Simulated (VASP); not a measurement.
A run of VASP 6.6.1 is set up as follows.

Contents of INCAR:

```
ALGO = Normal ; EDIFF = 1E-6
EDIFFG = -0.01 ; ENCUT = 600
GGA = PS ; IBRION = 2
ISIF = 3 ; ISMEAR = 0
KPAR = 2 ; LASPH = T
LCHARG = F ; LREAL = F
LWAVE = F ; NELM = 80
NSW = 90 ; PREC = Accurate
SIGMA = 0.03
```

The input KPOINTS:

```
k-points
0
Gamma
  8 8 8
```

Contents of POSCAR:

```
CdSnAs2
1.0
   -3.0730450726      3.0730450726      6.0211645280
    3.0730450726     -3.0730450726      6.0211645280
    3.0730450726      3.0730450726     -6.0211645280
Cd Sn As
2 2 4
Direct
    0.0000000000      0.0000000000      0.0000000000
    0.7500000000      0.2500000000      0.5000000000
    0.2500000000      0.7500000000      0.5000000000
    0.5000000000      0.5000000000      0.0000000000
    0.6203585900      0.6250000000      0.4953585900
    0.3750000000      0.8703585900      0.9953585900
    0.1296414100      0.1250000000      0.5046414100
    0.8750000000      0.3796414100      0.0046414100
```

Potentials or basis: VASP PAW PBE potentials, release 64 (Cd, Sn_d, As).

Run with:

```bash
$ cat potpaw_PBE.64/Cd/POTCAR potpaw_PBE.64/Sn_d/POTCAR potpaw_PBE.64/As/POTCAR > POTCAR
$ mpirun -np 2 vasp_std > vasp.out
```

Question: What does it give for the relaxed volume?

Answer: 28.04 Å³/atom.

Question: Estimate the space group after relaxing (to 0.05 Å).

Answer: I-42d (No. 122).

The path:
```csv
step,energy change (eV),largest force (eV/Å),pressure (GPa),volume (Å³)
1,0.0000,0.1423,-0.68,227.45
2,-0.0091,0.1108,0.24,223.52
3,-0.0093,0.1143,0.13,223.95
4,-0.0116,0.0580,0.07,224.09
5,-0.0124,0.0008,0.01,224.23
6,-0.0124,0.0029,0.01,224.24
7,-0.0125,0.0020,-0.02,224.30
```

Caveat: the PAW data sets were made with another functional, which shifts forces and pressure a little.

Time and hardware: the PBEsol cell relaxation behind this (8 atoms in its input) took 22 min on 2 MPI ranks of Intel Xeon 6975P-C (Granite Rapids). The host was shared with other jobs.
